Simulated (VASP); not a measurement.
# TiRh (Pm-3m) in VASP: single point with PBEsol

Aim: the single point of TiRh with PBEsol.

Everything below comes from runs of VASP 6.6.1. Logs are shortened: lines on timing, memory, paths and dates and some standing lists are left out, and cuts for length are marked.

### Step 1. The cell of the first run

The structure is cubic, space group Pm-3m (No. 221). The conventional cell has a = 3.074 Å, b = 3.074 Å, c = 3.074 Å, α = 90.00°, β = 90.00°, γ = 90.00°. Ti (site symmetry m-3m) has 8 Rh at 2.66 Å and 6 Ti at 3.07 Å within 3.5 Å. Rh (site symmetry m-3m) has 8 Ti at 2.66 Å and 6 Rh at 3.07 Å within 3.5 Å.

### Step 2. Single point, PBEsol

INCAR reads:

```
SYSTEM = TiRh
PREC     = Accurate       ! precision mode
ENCUT    = 500            ! plane-wave cutoff, eV
EDIFF    = 1E-6           ! SCF threshold, eV
ISMEAR   = 0              ! smearing method
SIGMA    = 0.1            ! smearing width, eV
LREAL    = .FALSE.        ! projectors in reciprocal space
LASPH    = .TRUE.         ! aspherical terms in the spheres
NELM     = 120            ! most SCF steps
ALGO     = Normal         ! electronic algorithm
ISIF     = 2              ! what is computed and relaxed
LWAVE    = .FALSE.        ! write WAVECAR
LCHARG   = .FALSE.        ! write CHGCAR
GGA      = PS             ! functional
NBANDS   = 20             ! bands
GGA_COMPAT= .FALSE.
```

KPOINTS reads:

```
regular mesh
0
G
  6 6 6
  0 0 0
```

POSCAR reads:

```
TiRh
1.0
    3.0739155638      0.0000000000      0.0000000000
    0.0000000000      3.0739155638      0.0000000000
    0.0000000000      0.0000000000      3.0739155638
Ti Rh
1 1
Direct
    0.5000000000      0.5000000000      0.5000000000
    0.0000000000      0.0000000000      0.0000000000
```

Potentials or basis: VASP PAW PBE potentials, release 64 (Ti_sv, Rh_pv).

Started as:

```sh
cat potpaw_PBE.64/Ti_sv/POTCAR potpaw_PBE.64/Rh_pv/POTCAR > POTCAR
mpirun -np 1 vasp_std > vasp.out
```

OUTCAR:

```text
SYSTEM = TiRh
   PREC = Accurate
   ENCUT = 500
   EDIFF = 1E-6
   ISMEAR = 0
   LREAL = .FALSE.
   LASPH = .TRUE.
   NELM = 120
   ISIF = 2
   GGA = PS

 ion  position               nearest neighbor table
   1  0.500  0.500  0.500-   2 2.66   2 2.66   2 2.66   2 2.66   2 2.66   2 2.66   2 2.66   2 2.66

   2  0.000  0.000  0.000-   1 2.66   1 2.66   1 2.66   1 2.66   1 2.66   1 2.66   1 2.66   1 2.66

  LATTYP: Found a simple cubic cell.
 ALAT       =     3.0739155638

  Lattice vectors:

 A1 = (   3.0739155638,   0.0000000000,   0.0000000000)
 A2 = (   0.0000000000,   3.0739155638,   0.0000000000)
 A3 = (   0.0000000000,   0.0000000000,   3.0739155638)

Analysis of symmetry for initial positions (statically):
=====================================================================
 Subroutine PRICEL returns:
 Original cell was already a primitive cell.

 Routine SETGRP: Setting up the symmetry group for a
 simple cubic supercell.

 Subroutine GETGRP returns: Found 48 space group operations
 (whereof 48 operations were pure point group operations)
 out of a pool of 48 trial point group operations.

The static configuration has the point symmetry O_h .

Analysis of symmetry for dynamics (positions and initial velocities):
=====================================================================
 Subroutine PRICEL returns:
 Original cell was already a primitive cell.

 Routine SETGRP: Setting up the symmetry group for a
 simple cubic supercell.

 Subroutine GETGRP returns: Found 48 space group operations
 (whereof 48 operations were pure point group operations)
 out of a pool of 48 trial point group operations.

The dynamic configuration has the point symmetry O_h .

 Subroutine INISYM returns: Found 48 space group operations
 (whereof 48 operations are pure point group operations),
 and found     1 'primitive' translations

----------------------------------------------------------------------------------------

                                     Primitive cell

  volume of cell :      29.0453

  direct lattice vectors                    reciprocal lattice vectors
     3.073915564  0.000000000  0.000000000     0.325317979  0.000000000  0.000000000
     0.000000000  3.073915564  0.000000000     0.000000000  0.325317979  0.000000000
     0.000000000  0.000000000  3.073915564     0.000000000  0.000000000  0.325317979

  length of vectors
     3.073915564  3.073915564  3.073915564     0.325317979  0.325317979  0.325317979

  position of ions in fractional coordinates (direct lattice)
     0.500000000  0.500000000  0.500000000
     0.000000000  0.000000000  0.000000000

  ion indices of the primitive-cell ions
   primitive index   ion index
                 1           1
                 2           2

----------------------------------------------------------------------------------------

 KPOINTS: regular mesh

Automatic generation of k-mesh.
 Grid dimensions read from file:
 generate k-points for:    6    6    6

 Generating k-lattice:

  Cartesian coordinates                     Fractional coordinates (reciprocal lattice)
     0.054219663  0.000000000  0.000000000     0.166666667  0.000000000  0.000000000
     0.000000000  0.054219663  0.000000000     0.000000000  0.166666667  0.000000000
     0.000000000  0.000000000  0.054219663     0.000000000  0.000000000  0.166666667

  Length of vectors
     0.054219663  0.054219663  0.054219663

  Shift w.r.t. Gamma in fractional coordinates (k-lattice)
     0.000000000  0.000000000  0.000000000

 Subroutine IBZKPT returns following result:
 ===========================================

 Found     20 irreducible k-points:

 Following reciprocal coordinates:
            Coordinates               Weight
  0.000000  0.000000  0.000000      1.000000
  0.166667  0.000000  0.000000      6.000000
  0.333333  0.000000  0.000000      6.000000
  0.500000  0.000000  0.000000      3.000000
  0.166667  0.166667  0.000000     12.000000
  0.333333  0.166667  0.000000     24.000000
[... 12 lines left out ...]
  0.500000  0.500000  0.333333      6.000000
  0.500000  0.500000  0.500000      1.000000
   k-points           NKPTS =     20   k-points in BZ     NKDIM =     20   number of bands    NBANDS=     20
   number of dos      NEDOS =    301   number of ions     NIONS =      2
   total plane-waves  NPLWV =  13824
   dimension x,y,z NGX =    24 NGY =   24 NGZ =   24
   dimension x,y,z NGXF=    48 NGYF=   48 NGZF=   48
   ions per type =               1   1
   NGX,Y,Z   is equivalent  to a cutoff of  12.98, 12.98, 12.98 a.u.
   NGXF,Y,Z  is equivalent  to a cutoff of  25.96, 25.96, 25.96 a.u.
 SYSTEM =  TiRh
   PREC   = accura    normal or accurate (medium, high low for compatibility)
   ISTART =      0    job   : 0-new  1-cont  2-samecut
   ICHARG =      2    charge: 1-file 2-atom 10-const
   ISPIN  =      1    spin polarized calculation?
   LNONCOLLINEAR =      F non collinear calculations
   LSORBIT =      F    spin-orbit coupling
   LASPH  =      T    aspherical Exc in radial PAW
   ENCUT  =  500.0 eV  36.75 Ry    6.06 a.u.   5.60  5.60  5.60*2*pi/ulx,y,z
   NELM   =    120;   NELMIN=  2; NELMDL= -5     # of ELM steps
   EDIFF  = 0.1E-05   stopping-criterion for ELM
   LREAL  =      F    real-space projection
   EDIFFG = 0.1E-04   stopping-criterion for IOM
   NSW    =      0    number of steps for IOM
   IBRION =     -1    ionic relax: 0-MD 1-quasi-New 2-CG
   NFREE  =      0    steps in history (QN), initial steepest desc. (CG)
   ISIF   =      2    stress and relaxation
   ISYM   =      2    0-nonsym 1-usesym 2-fastsym
   POTIM  = 0.5000    time-step for ionic-motion
   TEBEG  =    0.0;   TEEND  =   0.0 temperature during run
   PSTRESS=    0.0 pullay stress
   NELECT =      27.0000    total number of electrons
   NUPDOWN=      -1.0000    fix difference up-down
   EMIN   =  10.00;   EMAX   =-10.00  energy-range for DOS
   EFERMI =   0.00;   METHOD = LEGACY
   ISMEAR =     0;   SIGMA  =   0.10  broadening in eV -4-tet -1-fermi 0-gaus
   EFERMI_NEDOS =   21; number of points for ismear=-14 and -15
   IALGO  =     38    algorithm
   IMIX   =      4    mixing-type and parameters
     AMIX     =   0.40;   BMIX     =  1.00
     AMIX_MAG =   1.60;   BMIX_MAG =  1.00
  volume/ion in A,a.u.               =      14.52        98.00
  Fermi-wavevector in a.u.,A,eV,Ry     =   1.597733  3.019277 34.732274  2.552750
  Thomas-Fermi vector in A             =   2.695293
   LORBIT       =      0    0 simple, 1 ext, 2 COOP (PROOUT), +10 PAW based schemes
   GGA     = PS    functional components
   LHFCALC =     F    Hartree Fock is set to
   AEXX    =    0.0000 exact exchange contribution
   IVDW    =     0    specifies the selected vdW correction
   LEPSILON=     F    determine dielectric tensor
   LRPA    =     F    only Hartree local field effects (RPA)
 non-spin polarized calculation
 Gauss-broadening in eV      SIGMA  =   0.10
  energy-cutoff  :      500.00
  volume of cell :       29.05
 maximum number of plane-waves:       756
 NGX is ok and might be reduce to    24
   NGX = 11   NGY = 11   NGZ = 11

 number of electron      27.0000016 magnetization

 Free energy of the ion-electron system (eV)
  ---------------------------------------------------
  ext. energy  EPLUGINS =         0.00000000
  ---------------------------------------------------
  free energy    TOTEN  =       -17.92488102 eV

  energy without entropy =      -17.91043816  energy(sigma->0) =      -17.91765959

 E-fermi :  11.0258     XC(G=0): -13.2003

 val. band max:       11.0170191434   @ k =   0.5000   0.1667   0.0000
 cond. band min:      11.0565140089   @ k =   0.5000   0.5000   0.0000
 fundamental gap:      0.0394948655
 Fermi energy:        11.0257668958

 k-point     1 :       0.0000    0.0000    0.0000
  band No.  band energies     occupation
      1     -46.2458      2.00000
      2     -35.7106      2.00000
      3     -35.7106      2.00000
      4     -35.7106      2.00000
      5     -22.4671      2.00000
      6     -22.4671      2.00000
[... 12 lines left out ...]
     19      19.8572      0.00000
     20      19.8572      0.00000

 k-point     2 :       0.1667    0.0000    0.0000
  band No.  band energies     occupation
      1     -46.2413      2.00000
      2     -35.7328      2.00000
      3     -35.7077      2.00000
      4     -35.7077      2.00000
      5     -22.5279      2.00000
      6     -22.4659      2.00000
[... 12 lines left out ...]
     19      18.0055      0.00000
     20      21.2662      0.00000

 k-point     3 :       0.3333    0.0000    0.0000
  band No.  band energies     occupation
      1     -46.2324      2.00000
      2     -35.7769      2.00000
      3     -35.7020      2.00000
      4     -35.7020      2.00000
      5     -22.6480      2.00000
      6     -22.4635      2.00000
[... 12 lines left out ...]
     19      15.2399      0.00000
     20      24.2887      0.00000

 k-point     4 :       0.5000    0.0000    0.0000
  band No.  band energies     occupation
      1     -46.2280      2.00000
      2     -35.7989      2.00000
      3     -35.6991      2.00000
      4     -35.6991      2.00000
      5     -22.7073      2.00000
      6     -22.4623      2.00000
[... 12 lines left out ...]
     19      14.2837      0.00000
     20      27.1504      0.00000

 k-point     5 :       0.1667    0.1667    0.0000
  band No.  band energies     occupation
      1     -46.2364      2.00000
      2     -35.7340      2.00000
      3     -35.7279      2.00000
      4     -35.7050      2.00000
      5     -22.5325      2.00000
      6     -22.5146      2.00000
[... 12 lines left out ...]
     19      18.5464      0.00000
     20      19.8277      0.00000

 k-point     6 :       0.3333    0.1667    0.0000
  band No.  band energies     occupation
      1     -46.2267      2.00000
      2     -35.7774      2.00000
      3     -35.7272      2.00000
      4     -35.6996      2.00000
      5     -22.6380      2.00000
      6     -22.5141      2.00000
[... 12 lines left out ...]
     19      15.7800      0.00000
     20      21.7392      0.00000

 k-point     7 :       0.5000    0.1667    0.0000
  band No.  band energies     occupation
      1     -46.2218      2.00000
      2     -35.8002      2.00000
      3     -35.7256      2.00000
      4     -35.6969      2.00000
      5     -22.6936      2.00000
      6     -22.5104      2.00000
[... 12 lines left out ...]
     19      14.2909      0.00000
     20      23.6771      0.00000
[... 185 lines left out ...]
 k-point    16 :       0.5000    0.5000    0.1667
  band No.  band energies     occupation
      1     -46.1976      2.00000
      2     -35.8004      2.00000
      3     -35.8004      2.00000
      4     -35.7149      2.00000
      5     -22.6540      2.00000
      6     -22.6540      2.00000
[... 12 lines left out ...]
     19      15.4534      0.00000
     20      19.4772      0.00000

 k-point    17 :       0.3333    0.3333    0.3333
  band No.  band energies     occupation
      1     -46.1981      2.00000
      2     -35.7707      2.00000
      3     -35.7699      2.00000
      4     -35.7699      2.00000
      5     -22.6090      2.00000
      6     -22.6090      2.00000
[... 12 lines left out ...]
     19      19.2336      0.00000
     20      19.2336      0.00000

 k-point    18 :       0.5000    0.3333    0.3333
  band No.  band energies     occupation
      1     -46.1925      2.00000
      2     -35.7951      2.00000
      3     -35.7690      2.00000
      4     -35.7661      2.00000
      5     -22.6592      2.00000
      6     -22.6096      2.00000
[... 12 lines left out ...]
     19      16.9598      0.00000
     20      20.7754      0.00000

 k-point    19 :       0.5000    0.5000    0.3333
  band No.  band energies     occupation
      1     -46.1868      2.00000
      2     -35.7924      2.00000
      3     -35.7924      2.00000
      4     -35.7640      2.00000
      5     -22.6568      2.00000
      6     -22.6568      2.00000
[... 12 lines left out ...]
     19      17.9750      0.00000
     20      19.2696      0.00000

 k-point    20 :       0.5000    0.5000    0.5000
  band No.  band energies     occupation
      1     -46.1815      2.00000
      2     -35.7884      2.00000
      3     -35.7884      2.00000
      4     -35.7884      2.00000
      5     -22.6583      2.00000
      6     -22.6583      2.00000
[... 12 lines left out ...]
     19      20.5548      0.00000
     20      20.5562      0.00000

------------------------ aborting loop because EDIFF is reached ----------------------------------------

  FORCE on cell =-STRESS in cart. coord.  units (eV):
  Direction    XX          YY          ZZ          XY          YZ          ZX
  --------------------------------------------------------------------------------------
  -------------------------------------------------------------------------------------
  Total       -0.0538985     -0.0538985     -0.0538985     -0.0000000      0.0000000     -0.0000000
  in kB       -2.9731112     -2.9731112     -2.9731112     -0.0000000      0.0000000     -0.0000000
  external PRESSURE =      -2.9731112 kB  Pullay stress =       0.0000000 kB

 VOLUME and BASIS-vectors are now :
 -----------------------------------------------------------------------------
  energy-cutoff  :      500.00
  volume of cell :       29.05
      direct lattice vectors                 reciprocal lattice vectors
     3.073915564  0.000000000  0.000000000     0.325317979  0.000000000  0.000000000
     0.000000000  3.073915564  0.000000000     0.000000000  0.325317979  0.000000000
     0.000000000  0.000000000  3.073915564     0.000000000  0.000000000  0.325317979

 POSITION                                       TOTAL-FORCE (eV/Angst)
 -----------------------------------------------------------------------------------
      1.53696      1.53696      1.53696         0.000000      0.000000      0.000000
      0.00000      0.00000      0.00000         0.000000      0.000000      0.000000
 -----------------------------------------------------------------------------------
    total drift:                                0.000000      0.000000     -0.000000

  FREE ENERGIE OF THE ION-ELECTRON SYSTEM (eV)
  ---------------------------------------------------
  free  energy   TOTEN  =       -17.9248810206 eV

  energy  without entropy=      -17.9104381598  energy(sigma->0) =      -17.91765959
```

It took 12 s on 1 thread of Intel Xeon 8481C, shared host; peak memory 0.14 GiB.

Results:

```
Free energy            : -17.9249 eV
Pressure               : -0.3 GPa
Band gap on the k mesh : zero (an odd number of electrons rules out a gap without spin polarisation)
```

Caveat: the PAW data sets were made with another functional, which shifts forces and pressure a little.

The gap in the log of VASP goes by the Fermi energy; the results here count the filled bands.